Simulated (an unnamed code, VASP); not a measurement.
# SiO2 in two plane-wave programs

One calculation is typed for both programs; each brings its own data sets. How far apart do they land? The cell is taken from a series of runs on this material, whose earlier steps may have relaxed, scaled, displaced or heated it; both programs get it as it stands.

Program: the unnamed code. Level of theory: plane waves, with VASP 6.6.1 beside it; PBEsol. Results are calculated unless marked as measured.

**1. Starting point**

It takes space group Fddd (No. 70, orthorhombic). The conventional cell has a = 4.719 Å, b = 9.433 Å, c = 14.726 Å, α = 90.00°, β = 90.00°, γ = 90.00°. Nearest to Si lie 4 O at 1.60 to 1.62 Å. O has 2 Si at 1.62 Å nearest. Nearest to O lie 2 Si at 1.60 Å. Farther neighbours and most contacts between anions are not listed.

Structure file:

```cif
data_structure
_symmetry_space_group_name_H-M 'Fddd:1'
_symmetry_Int_Tables_number 70
_cell_length_a 4.7192
_cell_length_b 9.4325
_cell_length_c 14.7256
_cell_angle_alpha 90.000
_cell_angle_beta 90.000
_cell_angle_gamma 90.000
_cell_volume 655.49
loop_
_atom_site_label
_atom_site_type_symbol
_atom_site_symmetry_multiplicity
_atom_site_Wyckoff_symbol
_atom_site_fract_x
_atom_site_fract_y
_atom_site_fract_z
_atom_site_occupancy
Si1 Si 16 g 0.75000 0.75000 0.93710 1
O1 O 16 f 0.25000 0.56569 0.75000 1
O2 O 16 d 0.62500 0.87500 0.87500 1
```

**2. The unnamed code: single point, PBEsol**

The unnamed code runs on its PAW soft_1 files.

With cell and atoms fixed, the geometry can't cause a difference; cores, projectors, grids and the points listed under the comparison can.

input.yaml reads:

```yaml
crystal:
  lattice:
    - [0.0, 4.71625711, 7.3627753715]
    - [2.3595806657, 0.0, 7.3627753715]
    - [2.3595806657, 4.71625711, 0.0]
  atoms:
    - { symbol: Si, position: [0.9371012491, 0.9371012491, 0.5628987509] }
    - { symbol: Si, position: [0.6871012491, 0.6871012491, 0.3128987509] }
    - { symbol: Si, position: [0.3128987509, 0.3128987509, 0.6871012491] }
    - { symbol: Si, position: [0.5628987509, 0.5628987509, 0.9371012491] }
    - { symbol: O, position: [0.0656914741, 0.4343085259, 0.0656914741] }
    - { symbol: O, position: [0.4343085259, 0.0656914741, 0.4343085259] }
    - { symbol: O, position: [0.8156914741, 0.1843085259, 0.8156914741] }
    - { symbol: O, position: [0.1843085259, 0.8156914741, 0.1843085259] }
    - { symbol: O, position: [0.125, 0.625, 0.625] }
    - { symbol: O, position: [0.625, 0.625, 0.625] }
    - { symbol: O, position: [0.625, 0.625, 0.125] }
    - { symbol: O, position: [0.625, 0.125, 0.625] }
kpoints:
  mp_grid: { grid: [4, 4, 4] }
scf:
  occupations: { method: fixed }
hamiltonian:
  xc: pbesol
  pseudopotentials:
    kind: paw
    frozen_core: stored
    paw: { folder: soft_1 }
    xc_functional: pbe
output:
  forces: false
  stress: false
  efg: { quadrupole_moments_barn: { O: -0.02558 } }
```

Run with:

```console
> dft run input.yaml --threads 4 --pin off --max-ram 8192MiB --backend cpu --events-out ev --progress --plain --runs-dir out
```

Numbers of over 12 decimals in the logs are rounded to 6 here.

The program printed:

```text
Engine: dft, aarch64-unknown-linux-gnu
Pseudopotentials: kind: paw
Pseudopotential: Si, paw, valence charge 4, recommended cutoff 420 eV (normal), soft_1/Si.paw
Pseudopotential: O, paw, valence charge 6, recommended cutoff 420 eV (normal), soft_1/O.paw
Functional definition: PBEsol
  exchange = pbesol_x
  correlation = pbesol_c
Crystal: 12 atoms, lattice volume = 163.872 Å³
Basis set: ecut = 420 eV, 3169 PW (Γ)
Bands: 44, of which v1, the nominal top of the filled ones, is band 32 counted from 1 (31 counted from 0)
Symmetry: 8 space group operations
Space group: Fddd (ITA 70), of the structure as read, at distance tolerance 5.5e-5 Å
k-points: 18 of 64
Non-local potential: Si, projectors of the file, l = 0: 2, l = 1: 2, l = 2: 1
Non-local potential: O, projectors of the file, l = 0: 2, l = 1: 2, l = 2: 1
PAW form: soft (Blöchl's): semilocal exchange-correlation on the pseudo side does not see the compensation charge
PAW frozen core: Si, as the file was generated: the input asks for it (`frozen_core: stored`)
PAW frozen core: O, as the file was generated: the input asks for it (`frozen_core: stored`)
PAW one-centre angular grid: Si, 110 points (default); XC on 64 Gauss nodes
PAW one-centre angular grid: O, 110 points (default); XC on 64 Gauss nodes
Initial density: superposition of atomic densities (chi_scale 0.1, normalization cell, long waves kept (reshape's long-wave potential 0.01 eV rms))
Initial wavefunctions: pseudopotential atomic-orbital guess
Functional: x = pbesol(κ = 0.804, μ = 0.123457), c = pbesol(β = 0.046)
SCF iter   1: F=—  HF=-6992.432174 eV  |F-HF|=—  |Δ(HF+E_count)|=         —  Δρ=1.20e-1  dr2=2.15e1  ethr=3.10e-3  ⟨swp⟩=4.7  Hψ=3219  notcnv=0  defer=150
preconditioner: auto → Resta (q_TF=auto, 2.333 Å⁻¹)  ε∞=2.7  [insulator: Δε(μ)=7.045 eV  Ē_g=17.903 eV  n_scr=30 (ndim 8)  ℏωp=23.2 eV  f_vac=0.045  ε∞_Penn≈2.7]
SCF iter   2: F=—  HF=-6986.506485 eV  |F-HF|=—  |Δ(HF+E_count)|=    5.93e0  Δρ=4.17e-2  dr2=1.18e0  ethr=3.10e-3  ⟨swp⟩=3.8  Hψ=2116  notcnv=0  defer=159
SCF iter   3: F=—  HF=-6986.360381 eV  |F-HF|=—  |Δ(HF+E_count)|=   1.46e-1  Δρ=2.02e-2  dr2=3.81e-1  ethr=1.85e-3  ⟨swp⟩=2.0  Hψ=740  notcnv=0  defer=120
automatic band count: iteration 3 solves 41 bands in place of 44: the levels show a gap, and the empty bands left out lie too high to hold charge; the band table lists the bands solved (type scf.n_extra_bands for more)
SCF iter   4: F=—  HF=-6986.352102 eV  |F-HF|=—  |Δ(HF+E_count)|=   8.28e-3  Δρ=1.76e-3  dr2=4.37e-3  ethr=5.95e-4  ⟨swp⟩=2.9  Hψ=1307  notcnv=0  defer=124
SCF iter   5: F=—  HF=-6986.360054 eV  |F-HF|=—  |Δ(HF+E_count)|=   7.95e-3  Δρ=1.47e-3  dr2=2.53e-3  ethr=6.82e-6  ⟨swp⟩=3.3  Hψ=1392  notcnv=0  defer=126
SCF iter   6: F=—  HF=-6986.359897 eV  |F-HF|=—  |Δ(HF+E_count)|=   1.57e-4  Δρ=2.40e-4  dr2=9.06e-5  ethr=3.96e-6  ⟨swp⟩=2.2  Hψ=1179  notcnv=0  defer=126
SCF iter   7: F=—  HF=-6986.359979 eV  |F-HF|=—  |Δ(HF+E_count)|=   8.21e-5  Δρ=6.23e-5  dr2=5.21e-6  ethr=1.42e-7  ⟨swp⟩=2.1  Hψ=1283  notcnv=0  defer=107
automatic band count: iteration 7 solves 40 bands in place of 41: the levels show a gap, and the empty bands left out lie too high to hold charge; the band table lists the bands solved (type scf.n_extra_bands for more)
SCF iter   8: F=—  HF=-6986.359999 eV  |F-HF|=—  |Δ(HF+E_count)|=   1.95e-5  Δρ=9.34e-6  dr2=1.34e-7  ethr=8.14e-9  ⟨swp⟩=2.0  Hψ=1264  notcnv=0  defer=107
SCF iter   9: F=-6986.359999 eV  HF=-6986.359999 eV  |F-HF|=1.64e-8  |Δ(HF+E_count)|=   4.99e-7  Δρ=1.64e-6  dr2=5.91e-9  ethr=1.56e-10  ⟨swp⟩=3.0  Hψ=1761  notcnv=0
SCF 1 converged in 9 iterations: F = -6986.359999 eV  dr2 = 5.91e-9
  greatest PAW one-centre occupation: 0.861 electrons in one spin orbital (limit 2), on the O atom at site 7 (counted from 0), in its partial waves of l = 0
SCF converged after 9 iterations
Free energy (F): -6986.359999 eV
Harris-Foulkes:  -6986.359999 eV  (|F-HF|=1.64e-8)
Internal energy: -6986.359999 eV  (E = F + TS)
E sigma→0 (E₀):  -6986.359999 eV
Fermi energy:    1.679741 eV
--- Per-component energies (eV) ---
  E_band       = -330.523696
  E_kinetic    = 1551.273797
  E_local      = -4203.409913  (includes V_loc(G=0)·N_el)
  E_nonlocal   = 506.176223
  E_hartree    = 1551.572110
  E_xc         = -793.423105
  E_vxc        = -922.331617  (∫ρ·V_xc dr)
  E_paw        = -3256.698947  (= ΣΔE_a)
  E_vpaw       = -365.383472  (= ΣTr[D̂ρ^β])
  E_aug_tail   = 0.006691  (compensation charges beyond the density's cutoff)
  E_ewald      = -2341.856854
  E_smearing   = -0.000000  (= −TS)
  E_closure    = 0.000000  (closes the sum)
  Σ components = -6986.359999   (vs F -6986.359999, Δ=0.00e0)
--- PAW observables at the nuclei: V_zz in 10²¹ V/m², potentials from the cell's mean, atoms counted from 1 ---
  atom   1  Si V_zz =    +0.647996   η = 0.7655   by run symmetry: allowed
            electrostatic potential = -1354.020431 V   contact ρ = none
  atom   2  Si V_zz =    +0.647996   η = 0.7655   by run symmetry: allowed
            electrostatic potential = -1354.020431 V   contact ρ = none
  atom   3  Si V_zz =    +0.647996   η = 0.7655   by run symmetry: allowed
            electrostatic potential = -1354.020431 V   contact ρ = none
  atom   4  Si V_zz =    +0.647996   η = 0.7655   by run symmetry: allowed
            electrostatic potential = -1354.020431 V   contact ρ = none
  atom   5  O  V_zz =    +8.890372   η = 0.3145   by run symmetry: allowed   C_q = -5.4989 MHz
            electrostatic potential = -618.063703 V   contact ρ = none
  atom   6  O  V_zz =    +8.890372   η = 0.3145   by run symmetry: allowed   C_q = -5.4989 MHz
            electrostatic potential = -618.063703 V   contact ρ = none
  atom   7  O  V_zz =    +8.890372   η = 0.3145   by run symmetry: allowed   C_q = -5.4989 MHz
            electrostatic potential = -618.063703 V   contact ρ = none
  atom   8  O  V_zz =    +8.890372   η = 0.3145   by run symmetry: allowed   C_q = -5.4989 MHz
            electrostatic potential = -618.063703 V   contact ρ = none
  atom   9  O  V_zz =   +10.496381   η = 0.0602   by run symmetry: allowed   C_q = -6.4922 MHz
            electrostatic potential = -617.937925 V   contact ρ = none
  atom  10  O  V_zz =   +10.496381   η = 0.0602   by run symmetry: allowed   C_q = -6.4922 MHz
            electrostatic potential = -617.937925 V   contact ρ = none
  atom  11  O  V_zz =   +10.496381   η = 0.0602   by run symmetry: allowed   C_q = -6.4922 MHz
            electrostatic potential = -617.937925 V   contact ρ = none
  atom  12  O  V_zz =   +10.496381   η = 0.0602   by run symmetry: allowed   C_q = -6.4922 MHz
            electrostatic potential = -617.937925 V   contact ρ = none
```

It took 2.2 s on 4 threads of Arm Neoverse V1, shared host; peak memory 0.51 GiB.

The column dr2 measures how far the density is from self-consistency, as an energy; F and HF (Harris–Foulkes) agree once it is small.

**3. VASP: single point, PBEsol**

The same cell, functional and mesh now go to VASP, with its own data sets.

Lines of VASP's logs that name or quote its potential files are left out.

INCAR reads:

```
SYSTEM = SiO2
PREC = Accurate
ENCUT = 520
EDIFF = 1E-06
NELM = 120
ISMEAR = 0
SIGMA = 0.01
LREAL = .FALSE.
ALGO = Normal
GGA = PS
NBANDS = 44
LORBIT = 11
LWAVE = .FALSE.
LCHARG = .FALSE.
ISIF = 2
LASPH = .TRUE.
GGA_COMPAT = .FALSE.
EFERMI = MIDGAP
KPAR = 2
```

POSCAR reads:

```
SiO2
1.0
    0.0000000000      4.7162571100      7.3627753715
    2.3595806657      0.0000000000      7.3627753715
    2.3595806657      4.7162571100      0.0000000000
Si O
4 8
Direct
    0.9371012491      0.9371012491      0.5628987509
    0.6871012491      0.6871012491      0.3128987509
    0.3128987509      0.3128987509      0.6871012491
    0.5628987509      0.5628987509      0.9371012491
    0.0656914741      0.4343085259      0.0656914741
    0.4343085259      0.0656914741      0.4343085259
    0.8156914741      0.1843085259      0.8156914741
    0.1843085259      0.8156914741      0.1843085259
    0.1250000000      0.6250000000      0.6250000000
    0.6250000000      0.6250000000      0.6250000000
    0.6250000000      0.6250000000      0.1250000000
    0.6250000000      0.1250000000      0.6250000000
```

KPOINTS reads:

```
Automatic mesh
0
Gamma
4 4 4
0 0 0
```

PAW data sets: Si and O (PBE family, release 64).

Run with:

```console
> mpirun -np 2 vasp_std
```

The program printed:

```text
[banner, memory and clock lines left out]
running    2 mpi-ranks, on    1 nodes
 distrk:  each k-point on    1 cores,    2 groups
 distr:  one band on    1 cores,    1 groups

 POSCAR found type information on POSCAR SiO
 POSCAR found :  2 types and      12 ions
|                                                                             |
|               ----> ADVICE to this user running VASP <----                  |
|                                                                             |
|     You enforced a specific xc type in the INCAR file but a different       |
|     [... a line on the potential file left out ...]
|     I HOPE YOU KNOW WHAT YOU ARE DOING!                                     |
|                                                                             |

 LDA part: xc-table for (Slater+PW92), standard interpolation
 POSCAR, INCAR and KPOINTS ok, starting setup
 FFT: planning ... GRIDC
 FFT: planning ... GRID_SOFT
 FFT: planning ... GRID
 WAVECAR not read
 entering main loop
       N       E                     dE             d eps       ncg     rms          rms(c)
DAV:   1     0.388283856978E+03    0.38828E+03   -0.32949E+04  1584   0.133E+03
DAV:   2    -0.808455712109E+02   -0.46913E+03   -0.45550E+03  1972   0.312E+02
DAV:   3    -0.110069014471E+03   -0.29223E+02   -0.29085E+02  1992   0.823E+01
DAV:   4    -0.110442469252E+03   -0.37345E+00   -0.37275E+00  1944   0.103E+01
DAV:   5    -0.110448858953E+03   -0.63897E-02   -0.63847E-02  1960   0.131E+00    0.289E+01
DAV:   6    -0.986765421871E+02    0.11772E+02   -0.44168E+01  1836   0.306E+01    0.141E+01
DAV:   7    -0.985800457099E+02    0.96496E-01   -0.12392E+00  1872   0.473E+00    0.509E+00
DAV:   8    -0.985381951769E+02    0.41851E-01   -0.61929E-02  1928   0.161E+00    0.188E+00
DAV:   9    -0.985452122096E+02   -0.70170E-02   -0.28905E-02  1736   0.105E+00    0.378E-01
DAV:  10    -0.985483966804E+02   -0.31845E-02   -0.51743E-03  1896   0.328E-01    0.115E-01
DAV:  11    -0.985484581747E+02   -0.61494E-04   -0.13994E-03  1904   0.193E-01    0.273E-02
DAV:  12    -0.985484760408E+02   -0.17866E-04   -0.60747E-05  1896   0.405E-02    0.202E-02
DAV:  13    -0.985484849100E+02   -0.88692E-05   -0.12048E-05  1864   0.159E-02    0.895E-03
DAV:  14    -0.985484870934E+02   -0.21834E-05   -0.37324E-06  1560   0.926E-03    0.152E-03
DAV:  15    -0.985484871060E+02   -0.12671E-07   -0.21117E-07  1344   0.320E-03
   1 F= -.98548487E+02 E0= -.98548487E+02  d E =0.000000E+00
```

OUTCAR, selected parts (step 3):

```text
ion  position               nearest neighbor table
   1  0.937  0.937  0.563-   9 1.60  12 1.60   7 1.62   8 1.62   4 3.00   4 3.00
   2  0.687  0.687  0.313-  10 1.60  11 1.60   5 1.62   6 1.62   3 3.00   3 3.00
   3  0.313  0.313  0.687-   9 1.60  12 1.60   5 1.62   6 1.62   2 3.00   2 3.00
   4  0.563  0.563  0.937-  10 1.60  11 1.60   7 1.62   8 1.62   1 3.00   1 3.00
   5  0.066  0.434  0.066-   2 1.62   3 1.62
   6  0.434  0.066  0.434-   2 1.62   3 1.62
   7  0.816  0.184  0.816-   1 1.62   4 1.62
   8  0.184  0.816  0.184-   1 1.62   4 1.62
   9  0.125  0.625  0.625-   1 1.60   3 1.60
  10  0.625  0.625  0.625-   2 1.60   4 1.60
  11  0.625  0.625  0.125-   2 1.60   4 1.60
  12  0.625  0.125  0.625-   1 1.60   3 1.60

  LATTYP: Found a face centered orthorhombic cell.
 ALAT       =     4.7191613314
 B/A-ratio  =     1.9987691790
 C/A-ratio  =     3.1203745134

 Subroutine GETGRP returns: Found  8 space group operations
 (whereof  4 operations were pure point group operations)

The static configuration has the point symmetry D_2 .
 The point group associated with its full space group is D_2h.

 Found     18 irreducible k-points:

   k-points           NKPTS =     18   k-points in BZ     NKDIM =     18   number of bands    NBANDS=     44

   dimension x,y,z NGX =    70 NGY =   60 NGZ =   40
   dimension x,y,z NGXF=   140 NGYF=  120 NGZF=   80

   ENCUT  =  520.0 eV  38.22 Ry    6.18 a.u.  16.26 14.38  9.81*2*pi/ulx,y,z

   NELECT =      64.0000    total number of electrons

 k-points in reciprocal lattice and weights: Automatic mesh
   0.00000000  0.00000000  0.00000000       0.016
   0.25000000  0.00000000 -0.00000000       0.125
   0.50000000  0.00000000 -0.00000000       0.062
   0.25000000  0.25000000  0.00000000       0.031
   0.50000000  0.25000000 -0.00000000       0.125
  -0.25000000  0.25000000  0.00000000       0.062
   0.50000000  0.50000000  0.00000000       0.016
   0.25000000  0.00000000  0.25000000       0.031
   0.50000000 -0.00000000  0.25000000       0.125
[...]
-0.25000000  0.25000000  0.50000000       0.031
   0.00000000  0.50000000  0.50000000       0.016

 average (electrostatic) potential at core
       1 -86.8998       2 -86.8998       3 -86.8998       4 -86.8998       5 -72.9439
       6 -72.9439       7 -72.9439       8 -72.9439       9 -73.0958      10 -73.0958
      11 -73.0958      12 -73.0958

 E-fermi :   3.2200

 k-point     1 :       0.0000    0.0000    0.0000
  band No.  band energies     occupation
    ...
     28      -0.4116      2.00000
     29      -0.2016      2.00000
     30      -0.0461      2.00000
     31       0.3640      2.00000
     32       0.3781      2.00000
     33       6.0620      0.00000
     34       8.5930      0.00000
     35       8.5970      0.00000
     36       9.0498      0.00000
     37       9.0545      0.00000
    ...

 k-point     2 :       0.2500    0.0000   -0.0000
  band No.  band energies     occupation
    ...
     28      -0.4125      2.00000
     29      -0.3574      2.00000
     30      -0.0301      2.00000
     31       0.1541      2.00000
     32       0.2254      2.00000
     33       7.0137      0.00000
     34       9.0521      0.00000
     35       9.1423      0.00000
     36       9.3161      0.00000
     37       9.6128      0.00000
    ...

 k-point     3 :       0.5000    0.0000   -0.0000
  band No.  band energies     occupation
    ...
     28      -0.5133      2.00000
     29      -0.2182      2.00000
     30      -0.1672      2.00000
     31       0.0780      2.00000
     32       0.1320      2.00000
     33       8.4985      0.00000
     34       9.0913      0.00000
     35       9.1947      0.00000
     36       9.8079      0.00000
     37      10.1032      0.00000
    ...

  Total        1.8689621      1.9285150      2.0394109      0.0000000      0.0000000      0.0000000
  in kB       18.2728890     18.8551394     19.9393721      0.0000000      0.0000000      0.0000000
  external PRESSURE =      19.0224669 kB  Pullay stress =       0.0000000 kB

  energy-cutoff  :      520.00
  volume of cell :      163.87
      direct lattice vectors                 reciprocal lattice vectors
     0.000000000  4.716257110  7.362775371    -0.211902058  0.106016273  0.067909175
     2.359580666  0.000000000  7.362775371     0.211902058 -0.106016273  0.067909175
     2.359580666  4.716257110  0.000000000     0.211902058  0.106016273 -0.067909175

 POSITION                                       TOTAL-FORCE (eV/Angst)
 -----------------------------------------------------------------------------------
      3.53937      7.07439     13.79933        -0.000000      0.000000     -0.017858
      2.35958      4.71626     10.11794        -0.000000      0.000000     -0.017858
      2.35958      4.71626      4.60761        -0.000000      0.000000      0.017858
      3.53937      7.07439      8.28899        -0.000000      0.000000      0.017858
      1.17979      0.61964      3.68139         0.000000      0.025798     -0.000000
      1.17979      4.09662      3.68139         0.000000     -0.025798     -0.000000
      2.35958      7.69402      7.36278        -0.000000      0.025798     -0.000000
      2.35958      1.73849      7.36278        -0.000000     -0.025798     -0.000000
      2.94948      3.53719      5.52208        -0.000000      0.000000     -0.000000
      2.94948      5.89532      9.20347         0.000000      0.000000     -0.000000
      1.76969      3.53719      9.20347        -0.000000      0.000000     -0.000000
      1.76969      5.89532      5.52208        -0.000000      0.000000     -0.000000
 -----------------------------------------------------------------------------------
    total drift:                               -0.000000     -0.000000     -0.000000

  FREE ENERGIE OF THE ION-ELECTRON SYSTEM (eV)
  ---------------------------------------------------
  free  energy   TOTEN  =       -98.5484871060 eV

  energy  without entropy=      -98.5484871060  energy(sigma->0) =      -98.54848711

 total charge
# of ion       s       p       d       tot
------------------------------------------
    1        0.646   1.009   0.000   1.655
    2        0.646   1.009   0.000   1.655
    3        0.646   1.009   0.000   1.655
    4        0.646   1.009   0.000   1.655
    5        1.549   3.668   0.000   5.217
    6        1.549   3.668   0.000   5.217
    7        1.549   3.668   0.000   5.217
    8        1.549   3.668   0.000   5.217
    9        1.539   3.713   0.000   5.252
   10        1.539   3.713   0.000   5.252
   11        1.539   3.713   0.000   5.252
   12        1.539   3.713   0.000   5.252
--------------------------------------------------
tot         14.935  33.564   0.000  48.498

[... 3 further parts left out ...]
```

The run ends at a pressure of 1.90 GPa, with forces up to 0.026 eV/Å.

**4. Side by side**

Known differences besides the potentials themselves: fixed occupations in the unnamed code, narrow Gaussian smearing in VASP; the cutoff is 420 eV in the unnamed code and 520 eV in VASP. Total energies have different zeros and are not compared.

Compared:

```
              quantity  unnamed  VASP  difference
gap on the k mesh (eV)   5.688  5.684      +0.004
```

A gap on the mesh is an upper bound, since the band edges may lie between its points.

**5. Results**

* difference in gap on the k mesh (single point, PBEsol): 0.0036 eV

In words: The difference in gap on the k mesh is 0.0036 eV (single point, PBEsol), within the 0.08 eV picked in this series as the mark of a large difference. How closely two codes agree says nothing of how well the functional describes the real material.

[Lines on the potential files, build, host, timing and source positions are cut from VASP's logs without a mark.]

[Logs are printed without paths, hosts, clocks, repeated set-up lines and the standing remarks that a program may print on its own settings, such as how far it seeks lower states.]

[Hosts, paths, dates, database ids (printed as entryN), source tags and the programs' standing remarks are cut or masked in the printed files.]

[VASP runs that did not converge can be left out without a line of their own.]
